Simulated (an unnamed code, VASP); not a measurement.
# Si53MoC54 (Mo_Si) in two plane-wave programs

Wanted: the spread between two codes on one cell, functional and k mesh. The cell is taken from a series of runs on this material, whose earlier steps may have relaxed, scaled, displaced or heated it; both programs get it as it stands.

Method: plane waves, with VASP 6.6.1 beside it; r2SCAN, in the unnamed code.

## 1. The structure

The cell holds 108 atoms: 53 Si, 54 C and 1 Mo. Its edges and angles: a = 9.236 Å, b = 9.236 Å, c = 15.108 Å, α = 90.0°, β = 90.0°, γ = 120.0°. It derives from SiC (SiC (P6_3mc)). Nearest the centre at fractional (0.667, 0.667, 0.500): Mo108 at 0.03 Å, C106 at 1.97 Å, C82 at 1.97 Å, C88 at 2.00 Å, C103 at 2.00 Å, Si5 at 3.10 Å, Si17 at 3.10 Å, Si29 at 3.10 Å.

## 2. VASP: single point, r2SCAN

With cell and atoms fixed, the geometry can't cause a difference; cores, projectors, grids and the points listed under the comparison can.

Lines of VASP's logs that name or quote its potential files are left out.

The input, INCAR:

```
SYSTEM = Si53MoC54
PREC = Accurate
ENCUT = 580
EDIFF = 1E-06
NELM = 120
ISMEAR = -1
SIGMA = 0.01
LREAL = Auto
ALGO = Normal
METAGGA = R2SCAN
LASPH = .TRUE.
NBANDS = 296
LORBIT = 11
LWAVE = .FALSE.
LCHARG = .FALSE.
ISIF = 2
ISYM = 0
GGA_COMPAT = .FALSE.
LMIXTAU = .TRUE.
KPAR = 4
```

The input, POSCAR:

```
Si53MoC54
1.0
    9.2359949282      0.0000000000      0.0000000000
   -4.6179974641      7.9986062370      0.0000000000
    0.0000000000      0.0000000000     15.1078644027
Si C Mo
53 54 1
Direct
    0.1111792500      0.2214880662      0.8333743560
    0.2215808595      0.1110806341      0.3323257700
[... 2 atom lines left out ...]
    0.0015765780      0.0026532215      0.4994772200
[... 2 atom lines left out ...]
    0.2208308155      0.4445229843      0.3322880228
    0.2218295233      0.4439047428      0.6669860695
[... 7 atom lines left out ...]
    0.0015970296      0.6647503690      0.4989542431
[... 5 atom lines left out ...]
    0.3327359885      0.9999643504      0.4994008861
[... 2 atom lines left out ...]
    0.5519176833      0.4408808578      0.3307769557
    0.5552591351      0.4427687519      0.6700229849
[... 1 atom line left out ...]
    0.3300588890      0.3311017493      0.4994963303
[... 2 atom lines left out ...]
    0.5518745229      0.7808720906      0.3304874643
    0.5547056415      0.7779431796      0.6691920280
[... 1 atom line left out ...]
    0.3277249125      0.6656178272      0.4989935445
[... 2 atom lines left out ...]
    0.8881401639      0.1118426476      0.3322786109
    0.8887713844      0.1108415188      0.6669792163
[... 1 atom line left out ...]
    0.6670942346      0.0049845508      0.4990001051
[... 2 atom lines left out ...]
    0.8880518031      0.4445968554      0.3321903481
    0.8889971533      0.4436744889      0.6669602760
[... 1 atom line left out ...]
    0.6679914184      0.3310985923      0.4989855907
[... 2 atom lines left out ...]
    0.8917731166      0.7807420274      0.3307731450
    0.8899498096      0.7774168169      0.6699911161
[... 3 atom lines left out ...]
    0.9991372252      0.0006624022      0.3745732536
[... 2 atom lines left out ...]
    0.2221647448      0.1105242293      0.5424048477
[... 5 atom lines left out ...]
    0.2222436795      0.4442623425      0.5416175399
[... 2 atom lines left out ...]
    0.9985743866      0.6672259688      0.3741049842
    0.1123779194      0.8888688155      0.7092114598
[... 1 atom line left out ...]
    0.2213393640      0.7782135766      0.5419132404
[... 3 atom lines left out ...]
    0.4437503488      0.2202873171      0.7092286953
[... 1 atom line left out ...]
    0.5545120998      0.1113773335      0.5419348366
[... 2 atom lines left out ...]
    0.3320149595      0.3335323209      0.3745970781
    0.4443075391      0.5549442968      0.7084665302
    0.5543644285      0.4435764221      0.2069651185
    0.5546561349      0.4353848561      0.5451955772
[... 2 atom lines left out ...]
    0.3313377561      0.6671955653      0.3741045140
    0.4439383847      0.8887479127      0.7087667625
    0.5545271266      0.7781840473      0.2069104733
    0.5481485162      0.7845886318      0.5430050519
[... 2 atom lines left out ...]
    0.6655090022      0.0013879352      0.3741097563
[... 2 atom lines left out ...]
    0.8884842616      0.1105124568      0.5416141799
[... 2 atom lines left out ...]
    0.6654312406      0.3340992243      0.3741225773
    0.7782113588      0.5544467769      0.7092076314
[... 1 atom line left out ...]
    0.8892931992      0.4434758891      0.5415714431
[... 2 atom lines left out ...]
    0.6648802962      0.6678879742      0.3671764118
    0.7777383348      0.8883400208      0.7084529840
    0.8890544725      0.7782474393      0.2069470479
    0.8972800533      0.7780352357      0.5451214322
[... 1 atom line left out ...]
    0.6645821731      0.6680307763      0.4984960098
```

The input, KPOINTS:

```
Points of the shifted mesh
8
Reciprocal
 0.2500000000  0.2500000000  0.2500000000 1
 0.2500000000  0.2500000000  0.7500000000 1
 0.2500000000  0.7500000000  0.2500000000 1
 0.2500000000  0.7500000000  0.7500000000 1
 0.7500000000  0.2500000000  0.2500000000 1
 0.7500000000  0.2500000000  0.7500000000 1
 0.7500000000  0.7500000000  0.2500000000 1
 0.7500000000  0.7500000000  0.7500000000 1
```

PAW data sets: Si, C and Mo_sv (PBE family, release 64).

On the command line:

```bash
$ mpirun -np 8 vasp_std
```

Numbers of over 12 decimals in the logs are rounded to 6 here.

The program printed:

```text
[banner, memory and clock lines left out]
running    8 mpi-ranks, on    1 nodes
[...]
|                                                                             |
|           W    W    AA    RRRRR   N    N  II  N    N   GGGG   !!!           |
|           W    W   A  A   R    R  NN   N  II  NN   N  G    G  !!!           |
|           W    W  A    A  R    R  N N  N  II  N N  N  G       !!!           |
|           W WW W  AAAAAA  RRRRR   N  N N  II  N  N N  G  GGG   !            |
|           WW  WW  A    A  R   R   N   NN  II  N   NN  G    G                |
|           W    W  A    A  R    R  N    N  II  N    N   GGGG   !!!           |
|                                                                             |
|     For optimal performance we recommend to set                             |
|       NCORE = 2 up to number-of-cores-per-socket                            |
|     NCORE specifies how many cores store one orbital (NPAR=cpu/NCORE).      |
|     This setting can greatly improve the performance of VASP for DFT.       |
[...]
|               ----> ADVICE to this user running VASP <----                  |
|                                                                             |
|     You enforced a specific xc type in the INCAR file but a different       |
|     [... a line on the potential file left out ...]
|     I HOPE YOU KNOW WHAT YOU ARE DOING!                                     |
|                                                                             |

 LDA part: xc-table for (None), standard interpolation
 POSCAR, INCAR and KPOINTS ok, starting setup
[...]
entering main loop
       N       E                     dE             d eps       ncg     rms          rms(c)
DAV:   1     0.136770799505E+04    0.13677E+04   -0.22587E+05  4840   0.153E+03
DAV:   2    -0.104679479527E+04   -0.24145E+04   -0.22828E+04  5768   0.264E+02
DAV:   3    -0.122152630044E+04   -0.17473E+03   -0.17254E+03  5736   0.663E+01
DAV:   4    -0.122577449384E+04   -0.42482E+01   -0.42250E+01  5752   0.112E+01
[...]
DAV:  24    -0.105626925321E+04   -0.44135E-04   -0.35801E-05  5504   0.130E-02    0.237E-02
DAV:  25    -0.105626925996E+04   -0.67508E-05   -0.11052E-05  5256   0.757E-03    0.153E-02
DAV:  26    -0.105626925922E+04    0.73682E-06   -0.91375E-07  2800   0.205E-03
   1 F= -.10562693E+04 E0= -.10562643E+04  d E =-.992488E-02
```

From OUTCAR (step 2):

```text
  FREE ENERGIE OF THE ION-ELECTRON SYSTEM (eV)
  ---------------------------------------------------
  free  energy   TOTEN  =     -1056.2692592244 eV

  energy  without entropy=    -1056.2593343467  energy(sigma->0) =    -1056.26429679
```

The run ends at a pressure of 1.14 GPa, with forces up to 1.1 eV/Å.

## 3. The unnamed code: single point, r2SCAN

The unnamed code runs on its PAW soft_1 files.

The same cell, functional, mesh and smearing now go to the unnamed code.

The input, input.yaml:

```yaml
crystal:
  checkpoint: "../qp1_M1.relax.run"
  host: checkpoint
basis:
  ecutwfc: 500
  xc_grid: 2
hamiltonian:
  xc: r2scan
  pseudopotentials: { kind: paw, paw: { folder: soft_1 } }
kpoints:
  mp_grid: { grid: [2, 2, 2], shift: [0.5, 0.5, 0.5] }
scf:
  occupations: { method: fermi_dirac, width: 0.01 }
  max_iter: 60
output:
  forces: true
  eigenvalues: true
  charged_corrections: { defect_position: [0.666667, 0.666667, 0.499722] }
checkpoint:
  read: "../qp1_M1.relax.run"
  write: "../qp1_M1.point_neutral.run"
  compress: false
  write_wavefunctions: false
  write_every: 100000
```

On the command line:

```bash
$ dft run input.yaml --threads 4 --pin off --max-ram 15073MiB --backend cpu --events-out ev --progress --plain --runs-dir out
```

The program printed:

```text
Warning: checkpoint.read: spin treatment differs: saved collinear, current unpolarized; the saved charge density seeds this run and the saved magnetisation is not carried: this deck is unpolarised; the saved density holds an absolute magnetisation of 1.2e0 μB; saved orbitals and DFT+U occupations are not carried; the saved kinetic-energy density and PAW projector densities are carried summed over spin
checkpoint.read: the saved state was converged at a total charge of 1 e, and this run's is 0 e: a saved density that it takes is scaled to its electron count
crystal.checkpoint: the structure is that of <dir>, a `relax` run, at its step 7: its result, under r2scan at a charge of 1 e; 108 atoms read, 0 with a starting moment; this deck's charge is 0 e; crystal.structure_sha256 for this input is
Engine: dft, aarch64-unknown-linux-gnu
Pseudopotentials: kind: paw
Pseudopotential: Si, paw, valence charge 4, recommended cutoff 500 eV (meta_gga), soft_1/Si.paw
Pseudopotential: C, paw, valence charge 4, recommended cutoff 500 eV (meta_gga), soft_1/C.paw
Pseudopotential: Mo, paw, valence charge 14, recommended cutoff 500 eV (meta_gga), soft_1/Mo.paw
Functional definition: r2SCAN
  parameter k0 = 0.174
  parameter k1 = 0.065
  parameter a1 = 4.9479
  exchange = r2scan_x(k0 = k0, k1 = k1, a1 = a1)
  correlation = r2scan_c
Crystal: 108 atoms, lattice volume = 1116.095 Å³
Basis set: ecut = 500 eV, 28399 PW (Γ), exchange–correlation on 144×144×240 points (8 copies of the dense FFT grid, shifted against one another)
Bands: 329, of which v1, the nominal top of the filled ones, is band 221 counted from 1 (220 counted from 0)
Symmetry: 1 space group operations
Space group: P1 (ITA 1), of the structure as read, at distance tolerance 1.0e-4 Å
k-points: 4 of 8 (time reversal used)
Non-local potential: Si, projectors of the file, l = 0: 2, l = 1: 2, l = 2: 1
Non-local potential: C, projectors of the file, l = 0: 2, l = 1: 2, l = 2: 1
Non-local potential: Mo, projectors of the file, l = 0: 3, l = 1: 2, l = 2: 2, l = 3: 1
PAW form: soft (Blöchl's): semilocal exchange-correlation on the pseudo side does not see the compensation charge
PAW frozen core: Si, regenerated for the run's functional (the file was generated under x = pbe(κ = 0.804, μ = 0.219515), c = pbe(β = 0.066725))
PAW frozen core: C, regenerated for the run's functional (the file was generated under x = pbe(κ = 0.804, μ = 0.219515), c = pbe(β = 0.066725))
PAW frozen core: Mo, regenerated for the run's functional (the file was generated under x = pbe(κ = 0.804, μ = 0.219515), c = pbe(β = 0.066725))
PAW one-centre angular grid: Si, 302 points (default); XC on 160 Gauss nodes
PAW one-centre angular grid: C, 302 points (default); XC on 219 of its mesh's 2255 points in the sphere
PAW one-centre angular grid: Mo, 590 points (default); XC on 160 Gauss nodes
Initial density: read from a saved state, or passed on in memory by an earlier SCF of this step, an earlier step, the calling program or the single point that the run made first
Initial wavefunctions: pseudopotential atomic-orbital guess
Functional: x = r2scan, c = r2scan; τ floored in thin density (d = 2e-4 eV/Å³)
iter 1 solved again at ethr=4.14e-4 eV; its pass at ethr=3.10e-3 eV (dr2=1.83e0 eV) is discarded
SCF iter   1: F=—  HF=-52455.865058 eV  |F-HF|=—  |Δ(HF+E_count)|=         —  Δρ=7.92e-3  dr2=1.81e0  dr2_τ=4.91e-2  ethr=4.14e-4  ⟨swp⟩=5.0  Hψ=8438  notcnv=0
preconditioner: auto → Resta (q_TF=auto, 2.338 Å⁻¹)  ε∞=4.4  [insulator: Δε(μ)=0.034 eV  Ē_g=12.603 eV  σ=0.010 eV  W_gap=0.68  n_scr=244 (ndim 8)  ℏωp=23.2 eV  f_vac=0.000  D(μ)=26.31/eV (n_scr^D=146)  ε∞_Penn≈4.4]
SCF iter   2: F=—  HF=-52455.651423 eV  |F-HF|=—  |Δ(HF+E_count)|=   2.14e-1  Δρ=4.57e-3  dr2=3.10e-1  dr2_τ=6.46e-2  ethr=4.09e-4  ⟨swp⟩=6.5  Hψ=3238  notcnv=0
SCF iter   3: F=—  HF=-52455.621900 eV  |F-HF|=—  |Δ(HF+E_count)|=   2.95e-2  Δρ=2.45e-3  dr2=7.57e-2  dr2_τ=4.82e-3  ethr=7.00e-5  ⟨swp⟩=3.0  Hψ=2457  notcnv=0  defer=365
SCF iter   4: F=—  HF=-52455.617867 eV  |F-HF|=—  |Δ(HF+E_count)|=   4.03e-3  Δρ=1.04e-3  dr2=1.43e-2  dr2_τ=3.94e-4  ethr=1.71e-5  ⟨swp⟩=3.0  Hψ=1851  notcnv=0  defer=110
automatic band count: iteration 4 solves 256 bands in place of 329: the levels show a gap, and the empty bands left out lie too high to hold charge; the band table lists the bands solved (type scf.n_extra_bands for more)
SCF iter   5: F=—  HF=-52455.617493 eV  |F-HF|=—  |Δ(HF+E_count)|=   3.75e-4  Δρ=2.53e-4  dr2=6.40e-4  dr2_τ=1.70e-5  ethr=3.23e-6  ⟨swp⟩=3.0  Hψ=1855  notcnv=0  defer=110
SCF iter   6: F=—  HF=-52455.617610 eV  |F-HF|=—  |Δ(HF+E_count)|=   1.17e-4  Δρ=5.49e-5  dr2=4.02e-5  dr2_τ=1.67e-6  ethr=1.45e-7  ⟨swp⟩=2.0  Hψ=1800  notcnv=0  defer=110
[...]
k-point 1: bands = [... 217 lower, 9.0553, 9.1126, 9.2426, 11.6809, 11.9078, 12.2178, 12.3230, 12.6393, ... 31 higher]
  k-point 2: bands = [... 217 lower, 9.2231, 9.2887, 9.4451, 11.5839, 11.7073, 12.0980, 12.3717, 12.6599, ... 31 higher]
  k-point 3: bands = [... 217 lower, 9.2507, 9.2711, 9.4382, 11.5761, 11.7108, 12.1352, 12.3516, 12.5963, ... 31 higher]
```

It took 3.1 min on 4 threads of Arm Neoverse V1, shared host; peak memory 8 GiB.

In the SCF lines HF is the Harris–Foulkes energy and dr2 the Hartree energy of the density residual, in eV; the loop may stop once dr2 is under the threshold and the program's other checks hold. Hψ counts applications of the Hamiltonian.

## 4. Comparison

Known differences besides the potentials themselves: VASP keeps PBE cores, the unnamed code makes them for the functional; the cutoff is 500 eV in the unnamed code and 580 eV in VASP (PREC = Accurate, projectors in real space). Total energies have different zeros and are not compared.

The two programs side by side:

| quantity | unnamed code | VASP | difference |
| --- | --- | --- | --- |
| gap on the k mesh (eV) | 0.026 | 0.026 | 0.000 |

Forces on 7 of the 108 atoms, those with the largest forces and the largest differences (eV/Å; atoms numbered as in POSCAR):

| atom | unnamed code x, y, z | VASP x, y, z |
| --- | --- | --- |
| Si26 | 0.061, 0.758, 0.402 | 0.060, 0.757, 0.398 |
| Si32 | 0.578, -0.337, 0.436 | 0.579, -0.341, 0.429 |
| Si50 | -0.618, -0.428, 0.397 | -0.620, -0.432, 0.390 |
| C82 | -0.366, -0.644, 0.090 | -0.363, -0.680, 0.103 |
| C88 | -0.288, 0.162, 0.573 | -0.321, 0.182, 0.586 |
| C103 | 0.207, -0.130, -1.043 | 0.208, -0.132, -1.085 |
| C106 | 0.374, 0.640, 0.105 | 0.406, 0.657, 0.118 |

The forces differ by 4.9 meV/Å r.m.s., which is 2.6 % of the r.m.s. force of 0.187 eV/Å (both taken over all components). A gap on the mesh is an upper bound, since the band edges may lie between its points.

## 5. What came out

| Item | Value |
| --- | --- |
| r.m.s. force difference (single point, r2SCAN) | 4.9 meV/Å |

**Reading.** The r.m.s. force difference is 4.9 meV/Å (single point, r2SCAN), within the 12 meV/Å picked in this series as the mark of a large difference. How closely two codes agree says nothing of how well the functional describes the real material.

[Lines on the potential files, build, host, timing and source positions are cut from VASP's logs without a mark.]

[Logs are printed without paths, hosts, clocks, repeated set-up lines and the standing remarks that a program may print on its own settings, such as how far it seeks lower states.]

[Hosts, paths, dates, database ids (printed as entryN), source tags and the programs' standing remarks are cut or masked in the printed files.]

[VASP runs that did not converge can be left out without a line of their own.]
